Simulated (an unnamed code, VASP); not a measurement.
# Cross-check of RuSe2 between VASP and the unnamed code, part 2 of 2

Aim: how closely do two programs agree when they are given the same cell, functional and k mesh? The cell is taken from a series of runs on this material, whose earlier steps may have relaxed, scaled, displaced or heated it; both programs get it as it stands.

VASP 6.6.1 and the unnamed code.

So far: The starting structure; VASP: single point, PBE0.

**3. The unnamed code: single point, PBE0**

Level of this step: the unnamed code beside VASP: Kohn-Sham DFT, plane waves, PBE0 (unnamed code).

The unnamed code runs on its default PAW (the set named soft_2) files.

The same cell, functional, mesh and smearing now go to the unnamed code, which takes its cutoff from its data sets.

The input, input.yaml:

```yaml
crystal:
  lattice:
    - [5.9336, 0.0, 0.0]
    - [0.0, 5.9336, 0.0]
    - [0.0, 0.0, 5.9336]
  atoms:
    - { symbol: Ru, position: [0.0, 0.0, 0.0] }
    - { symbol: Ru, position: [0.5, 0.0, 0.5] }
    - { symbol: Ru, position: [0.5, 0.5, 0.0] }
    - { symbol: Ru, position: [0.0, 0.5, 0.5] }
    - { symbol: Se, position: [0.3787734515, 0.3787734515, 0.3787734515] }
    - { symbol: Se, position: [0.1212265485, 0.6212265485, 0.8787734515] }
    - { symbol: Se, position: [0.8787734515, 0.1212265485, 0.6212265485] }
    - { symbol: Se, position: [0.6212265485, 0.8787734515, 0.1212265485] }
    - { symbol: Se, position: [0.6212265485, 0.6212265485, 0.6212265485] }
    - { symbol: Se, position: [0.8787734515, 0.3787734515, 0.1212265485] }
    - { symbol: Se, position: [0.1212265485, 0.8787734515, 0.3787734515] }
    - { symbol: Se, position: [0.3787734515, 0.1212265485, 0.8787734515] }
kpoints:
  mp_grid: { grid: [4, 4, 4] }
  band_path:
    path:
      - [0.0, 0.0, 0.0]
      - [0.0, 0.5, 0.0]
      - [0.5, 0.5, 0.0]
      - [0.5, 0.5, 0.5]
      - [0.5, 0.0, 0.0]
      - [0.0, 0.4, 0.0]
    npoints: 1
hamiltonian:
  xc: pbe0
scf:
  occupations: { method: gaussian, width: 0.02 }
  n_extra_bands: 10
output:
  eigenvalues: true
  populations: true
  write_density: true
  write_potential: true
  elf: true
  volumetric_format: npy
```

Launch:

```console
> dft run input.yaml --threads 4 --pin off --max-ram 16384MiB --backend cpu --events-out ev --progress --plain --runs-dir out
```

Numbers of over 12 decimals in the logs are rounded to 6 here.

Log:

```text
scf.n_extra_bands = 10 over 96 filled bands (N_el = 192.0): the run solves 106 bands
Engine: dft, x86_64-unknown-linux-gnu
Pseudopotentials: kind: paw
Pseudopotential: Ru, paw, valence charge 16, recommended cutoff 420 eV (normal), Ru.paw
Pseudopotential: Se, paw, valence charge 16, recommended cutoff 420 eV (normal), Se.paw
Functional definition: PBE0
  parameter a = 0.25
  parameter kappa = 0.804
  parameter beta = 0.066725
  exchange = (1 - a)*pbe_x(kappa = kappa, mu = beta*pi^2/3) + a*exact_x
  correlation = pbe_c(beta = beta)
Crystal: 12 atoms, lattice volume = 208.908 Å³
Basis set: ecut = 420 eV, 4067 PW (Γ)
Bands: 106, of which v1, the nominal top of the filled ones, is band 96 counted from 1 (95 counted from 0)
Symmetry: 24 space group operations
Space group: Pa-3 (ITA 205), of the structure as read, at distance tolerance 5.9e-5 Å
k-points: 11 of 64
Non-local potential: Ru, projectors of the file, l = 0: 3, l = 1: 2, l = 2: 2, l = 3: 1
Non-local potential: Se, projectors of the file, l = 0: 2, l = 1: 2, l = 2: 3, l = 3: 1
PAW form: soft (Blöchl's): semilocal exchange-correlation on the pseudo side does not see the compensation charge
PAW frozen core: Ru, regenerated for the run's functional, and the local potential with it (the file was generated under x = pbe(κ = 0.804, μ = 0.219515), c = pbe(β = 0.066725))
PAW frozen core: Se, regenerated for the run's functional, and the local potential with it (the file was generated under x = pbe(κ = 0.804, μ = 0.219515), c = pbe(β = 0.066725))
PAW one-centre angular grid: Ru, 590 points (default); XC on 64 Gauss nodes
PAW one-centre angular grid: Se, 590 points (default); XC on 64 Gauss nodes
Initial density: superposition of atomic densities (neutral atoms: chi_scale 0, normalization atom), corrected by the library's trained network
Initial wavefunctions: pseudopotential atomic-orbital guess
Functional: x = pbe(κ = 0.804, μ = 0.219515), c = pbe(β = 0.066725), warm-up for x = 0.75 pbe(κ = 0.804, μ = 0.219515) + 0.25 exact, c = pbe(β = 0.066725)
SCF iter   1: F=—  HF=-67272.279849 eV  |F-HF|=—  |Δ(HF+E_count)|=         —  Δρ=1.97e-3  dr2=3.42e-3  ethr=1.77e-3  ⟨swp⟩=5.1  Hψ=4373  notcnv=0
preconditioner: auto → none  [insulator: Δε(μ)=0.241 eV  Ē_g=7.459 eV  σ=0.020 eV  W_gap=1.00  n_scr=80 (ndim 8)  ℏωp=23.0 eV  f_vac=0.000  D(μ)=0.00/eV (n_scr^D=0)]
SCF iter   2: F=—  HF=-67272.281716 eV  |F-HF|=—  |Δ(HF+E_count)|=   1.87e-3  Δρ=8.38e-4  dr2=3.89e-4  ethr=1.78e-6  ⟨swp⟩=4.0  Hψ=3845  notcnv=0
SCF iter   3: F=—  HF=-67272.282247 eV  |F-HF|=—  |Δ(HF+E_count)|=   5.31e-4  Δρ=3.08e-4  dr2=5.14e-5  ethr=2.03e-7  ⟨swp⟩=3.0  Hψ=2518  notcnv=0
iter 4 solved again at ethr=1.42e-10 eV; its pass at ethr=2.68e-8 eV (dr2=2.73e-7 eV) is discarded
SCF iter   4: F=-67272.282354 eV  HF=-67272.282353 eV  |F-HF|=4.50e-7  |Δ(HF+E_count)|=   1.06e-4  Δρ=2.00e-5  dr2=2.98e-7  ethr=1.42e-10  ⟨swp⟩=5.0  Hψ=6200  notcnv=0
SCF 1 stopped early in 4 iterations: F = -67272.282354 eV  dr2 = 2.98e-7
  greatest PAW one-centre occupation: 1.000 electrons in one spin orbital (limit 2), on the Se atom at site 11 (counted from 0), in its partial waves of l = 2
Initial density: handed on by an earlier stage of this run
Initial wavefunctions: those handed on with the density
Functional: x = 0.75 pbe(κ = 0.804, μ = 0.219515) + 0.25 exact, c = pbe(β = 0.066725)
Frozen-core exchange: fock
SCF iter   1: F=—  HF=-67290.277771 eV  |F-HF|=—  |Δ(HF+E_count)|=         —  Δρ=1.13e-2  dr2=8.43e-2  ethr=1.55e-9  ⟨swp⟩=9.5  Hψ=6948  notcnv=0
preconditioner: auto → none  [insulator: Δε(μ)=1.639 eV  Ē_g=9.547 eV  σ=0.020 eV  W_gap=1.00  n_scr=80 (ndim 8)  ℏωp=23.0 eV  f_vac=0.000  D(μ)=0.00/eV (n_scr^D=0)]
SCF iter   2: F=—  HF=-67290.228111 eV  |F-HF|=—  |Δ(HF+E_count)|=   4.97e-2  Δρ=5.12e-3  dr2=2.08e-2  ethr=1.55e-9  ⟨swp⟩=6.0  Hψ=5659  notcnv=0
SCF iter   3: F=—  HF=-67290.223663 eV  |F-HF|=—  |Δ(HF+E_count)|=   4.45e-3  Δρ=1.54e-3  dr2=5.14e-2  ethr=1.55e-9  ⟨swp⟩=6.0  Hψ=5155  notcnv=0
SCF iter   4: F=—  HF=-67290.431969 eV  |F-HF|=—  |Δ(HF+E_count)|=   2.08e-1  Δρ=4.31e-3  dr2=1.52e-2  ethr=1.55e-9  ⟨swp⟩=6.8  Hψ=5971  notcnv=0
SCF iter   5: F=—  HF=-67290.458568 eV  |F-HF|=—  |Δ(HF+E_count)|=   2.66e-2  Δρ=2.67e-3  dr2=6.42e-3  ethr=1.55e-9  ⟨swp⟩=6.0  Hψ=5190  notcnv=0
SCF iter   6: F=—  HF=-67290.460725 eV  |F-HF|=—  |Δ(HF+E_count)|=   2.16e-3  Δρ=8.90e-4  dr2=8.38e-4  ethr=1.55e-9  ⟨swp⟩=6.0  Hψ=4847  notcnv=0
SCF iter   7: F=-67290.461565 eV  HF=-67290.461600 eV  |F-HF|=3.55e-5  |Δ(HF+E_count)|=   8.75e-4  Δρ=1.93e-4  dr2=7.86e-5  ethr=1.55e-9  ⟨swp⟩=5.6  Hψ=4702  notcnv=0
SCF 2 stopped early in 7 iterations: F = -67290.461565 eV  dr2 = 7.86e-5
  greatest PAW one-centre occupation: 1.000 electrons in one spin orbital (limit 2), on the Se atom at site 9 (counted from 0), in its partial waves of l = 2
hybrid outer 1: dexx = +3.715e-1 eV, tail = 2.26e-3 eV
Frozen-core exchange: fock
SCF iter   1: F=—  HF=-67290.466983 eV  |F-HF|=—  |Δ(HF+E_count)|=         —  Δρ=1.51e-4  dr2=4.72e-5  ethr=5.88e-6  ⟨swp⟩=3.9  Hψ=2437  notcnv=0
preconditioner: auto → none  [insulator: Δε(μ)=1.789 eV  Ē_g=9.623 eV  σ=0.020 eV  W_gap=1.00  n_scr=80 (ndim 8)  ℏωp=23.0 eV  f_vac=0.000  D(μ)=0.00/eV (n_scr^D=0)]
SCF iter   2: F=—  HF=-67290.467087 eV  |F-HF|=—  |Δ(HF+E_count)|=   1.04e-4  Δρ=1.49e-4  dr2=2.60e-5  ethr=1.80e-8  ⟨swp⟩=4.5  Hψ=4283  notcnv=0
SCF iter   3: F=—  HF=-67290.467098 eV  |F-HF|=—  |Δ(HF+E_count)|=   1.06e-5  Δρ=1.01e-4  dr2=4.96e-6  ethr=1.17e-8  ⟨swp⟩=4.0  Hψ=2542  notcnv=0
SCF iter   4: F=—  HF=-67290.467100 eV  |F-HF|=—  |Δ(HF+E_count)|=   1.75e-6  Δρ=3.39e-5  dr2=4.39e-7  ethr=2.04e-9  ⟨swp⟩=4.5  Hψ=2731  notcnv=0
iter 5 solved again at ethr=4.55e-12 eV; its pass at ethr=2.18e-10 eV (dr2=8.74e-9 eV) is discarded
SCF iter   5: F=-67290.467099 eV  HF=-67290.467099 eV  |F-HF|=5.60e-9  |Δ(HF+E_count)|=   1.93e-7  Δρ=3.26e-6  dr2=1.71e-8  ethr=4.55e-12  ⟨swp⟩=4.0  Hψ=5973  notcnv=0
SCF 3 converged in 5 iterations: F = -67290.467099 eV  dr2 = 1.71e-8
  greatest PAW one-centre occupation: 1.000 electrons in one spin orbital (limit 2), on the Se atom at site 8 (counted from 0), in its partial waves of l = 2
hybrid outer 2: dexx = +1.509e-4 eV, tail = 1.50e-6 eV, Δε = 8.80e-3 eV (about 3.69e-4 eV left of the loop's levels)
Frozen-core exchange: fock
SCF iter   1: F=—  HF=-67290.467113 eV  |F-HF|=—  |Δ(HF+E_count)|=         —  Δρ=1.04e-5  dr2=4.70e-8  ethr=3.90e-9  ⟨swp⟩=5.3  Hψ=2622  notcnv=0
preconditioner: auto → none  [insulator: Δε(μ)=1.793 eV  Ē_g=9.624 eV  σ=0.020 eV  W_gap=1.00  n_scr=80 (ndim 8)  ℏωp=23.0 eV  f_vac=0.000  D(μ)=0.00/eV (n_scr^D=0)]
SCF iter   2: F=-67290.467113 eV  HF=-67290.467113 eV  |F-HF|=9.62e-9  |Δ(HF+E_count)|=   4.32e-8  Δρ=7.11e-6  dr2=1.97e-8  ethr=2.13e-11  ⟨swp⟩=4.1  Hψ=3522  notcnv=0
SCF 4 converged in 2 iterations: F = -67290.467113 eV  dr2 = 1.97e-8
hybrid outer 3: dexx = +6.017e-8 eV, tail = 4.44e-8 eV, Δε = 1.34e-4 eV (about 3.88e-5 eV left of the loop's levels)
NSCF: frozen V_eff on 6 k-points
hybrid SCF converged: 3 outer / 14 inner (+4 warm-up), last move |dexx| = 6.02e-8 eV, tail = 4.44e-8 eV
Stability not checked: this state was not tested for a lower state beside it, because the functional holds exact exchange (a hybrid, or Hartree-Fock), whose exchange loop this test does not read (fock_operator; see scf.lower_state_search)
Free energy (F): -67290.467113 eV
Frozen-core exchange: fock
Harris-Foulkes:  -67290.467113 eV  (|F-HF|=9.62e-9)
Internal energy: -67290.467113 eV  (E = F + TS)
E sigma→0 (E₀):  -67290.467113 eV
Fermi energy:    14.205687 eV
--- Per-component energies (eV) ---
  E_band       = -3654.330316
  E_kinetic    = 3015.344902
  E_local      = -22599.178456  (includes V_loc(G=0)·N_el)
  E_nonlocal   = -3381.719087
  E_hartree    = 10412.619059
  E_xc         = -1234.124933
  E_vxc        = -1350.357301  (∫ρ·V_xc dr)
  E_exx        = -848.832095  (= α·E_x^exact, valence–valence)
  E_paw        = -28668.055384  (= ΣΔE_a)
  E_vpaw       = 1534.009080  (= ΣTr[D̂ρ^β])
  E_aug_tail   = -0.005312  (compensation charges beyond the density's cutoff)
  E_ewald      = -23975.798581
  E_core_change = -10.717227  (= ΣΔE_core)
  E_smearing   = -0.000000  (= −TS)
  E_closure    = -0.000000  (closes the sum)
  Σ components = -67290.467113   (vs F -67290.467113, Δ=-1.46e-11)
--- Band table (eV; the first three rows and the last of 11) ---
  k-point 0: bands = [... 92 lower, 12.6832, 13.2307, 13.2307, 13.2307, 15.1022, 17.1153, 17.1153, 17.1153, ... 6 higher]
  k-point 1: bands = [... 92 lower, 13.0263, 13.0337, 13.1544, 13.2988, 15.7948, 16.7740, 17.1872, 17.1920, ... 6 higher]
  k-point 2: bands = [... 92 lower, 13.1642, 13.1642, 13.3088, 13.3088, 16.7992, 16.7992, 16.8401, 16.8401, ... 6 higher]
  k-point 10: bands = [... 92 lower, 12.3479, 12.3479, 12.3479, 12.3479, 16.8885, 16.8885, 16.8885, 16.8885, ... 6 higher]
--- Löwdin populations: 12 sites ---
  site symbol       q [e]
     0     Ru     15.9570
     1     Ru     15.9570
     2     Ru     15.9570
     3     Ru     15.9570
     4     Se     15.9226
     5     Se     15.9226
     6     Se     15.9226
     7     Se     15.9226
     8     Se     15.9226
     9     Se     15.9226
    10     Se     15.9226
    11     Se     15.9226
  spilling = 0.004122 (of n_electrons = 192.000000)
```

Wall time 2.7 min (4 threads of Intel Xeon 6975P-C (Granite Rapids), shared host); peak memory 5.6 GiB.

**4. Side by side**

Known differences besides the potentials themselves: exact exchange at q = 0 is treated differently, which shows on coarse meshes; VASP keeps PBE cores, the unnamed code makes them for the functional; the data sets hold 192 valence electrons in the unnamed code (on its default PAW (the set named soft_2) files) and 104 in VASP; the cutoff is 420 eV in the unnamed code and 400 eV in VASP; VASP takes a coarser grid for exact exchange (PRECFOCK = Fast). Total energies have different zeros and are not compared.

Both answers:

```csv
quantity,unnamed code,VASP,difference
gap on the k mesh (eV),1.793,1.814,-0.020
```

A gap on the mesh is an upper bound, since the band edges may lie between its points.

**5. What came out**

- difference in gap on the k mesh (single point, PBE0): -0.020 eV

What this shows: The difference in gap on the k mesh is -0.020 eV (single point, PBE0), within the 0.08 eV picked in this series as the mark of a large difference. The data sets hold unlike numbers of valence electrons (192 in the unnamed code and 104 in VASP), so part of the differences may come from the potentials. How closely two codes agree says nothing of how well the functional describes the real material.

[Lines on the potential files, build, host, timing and source positions are cut from VASP's logs without a mark.]

[Logs are printed without paths, hosts, clocks, repeated set-up lines and the standing remarks that a program may print on its own settings, such as how far it seeks lower states.]

[Hosts, paths, dates, database ids (printed as entryN), source tags and the programs' standing remarks are cut or masked in the printed files.]

[VASP runs that did not converge can be left out without a line of their own.]
